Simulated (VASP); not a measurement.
# VPt: single point with PBEsol

The system is VPt.

```
Pt V
1.0
     2.69408    0.00000    0.00000
     0.00000    2.69408    0.00000
     0.00000    0.00000    3.88000
Pt V
1 1
Direct
  0.00000 0.00000 0.00000
  0.50000 0.50000 0.50000
```

| Property | Result |
| --- | --- |
| Program | VASP 6.6.1 |
| Task | single point |
| Functional | PBEsol |
| Potentials or basis | VASP PAW PBE potentials, release 64 (Pt, V_sv) |
| Cutoff | 900 eV |
| k mesh | 12 × 12 × 9 |
| Occupations | gaussian, width 0.05 eV |
| Spin | collinear spin, ferromagnetic start |
| Starting moments | [0.0, 2.0] μB |

```yaml
Pressure: -5.8 GPa
Band_gap_on_the_k_mesh: none (metal or under the smearing width)
Net_moment: 0.00 μB per cell
Valence_electrons_inside_the_program's_atomic_spheres: Pt 9.53; V 11.51
```

Stress tensor (GPa, compression positive):
```
-6.33  0.00  0.00
 0.00 -6.33  0.00
 0.00  0.00 -4.82
```

Levels at points of the mesh, in eV from the Fermi level:
Spin up:
```tsv
k point	band 8	band 9	band 10	band 11	band 12	band 13	band 14	band 15	band 16
(0.00, 0.00, 0.00)	-2.93	-2.93	-1.23	-1.10	0.19	2.00	2.23	2.23	2.32
(0.50, 0.00, 0.00)	-3.34	-3.05	-2.03	-1.68	-1.19	0.73	1.33	2.07	3.95
(0.50, 0.50, 0.00)	-5.50	0.36	0.93	2.04	2.04	2.11	2.37	2.37	3.11
```
Spin down:
| k point | band 10 | band 11 | band 12 | band 13 | band 14 | band 15 |
| --- | --- | --- | --- | --- | --- | --- |
| (0.00, 0.00, 0.00) | -1.23 | -1.10 | 0.19 | 2.00 | 2.23 | 2.23 |
| (0.50, 0.00, 0.00) | -2.03 | -1.68 | -1.19 | 0.73 | 1.33 | 2.07 |
| (0.50, 0.50, 0.00) | 0.93 | 2.04 | 2.04 | 2.11 | 2.37 | 2.37 |

Wall time 3 min on 1 thread of Intel(R) Xeon(R) Platinum 8375C CPU @ 2.90GHz (Ice Lake), with other jobs on the host, peak memory 0.38 GiB.

Caveat: the PAW data sets were made with another functional, which shifts forces and pressure a little. Spin-orbit coupling is left out, which matters for the levels of Pt.
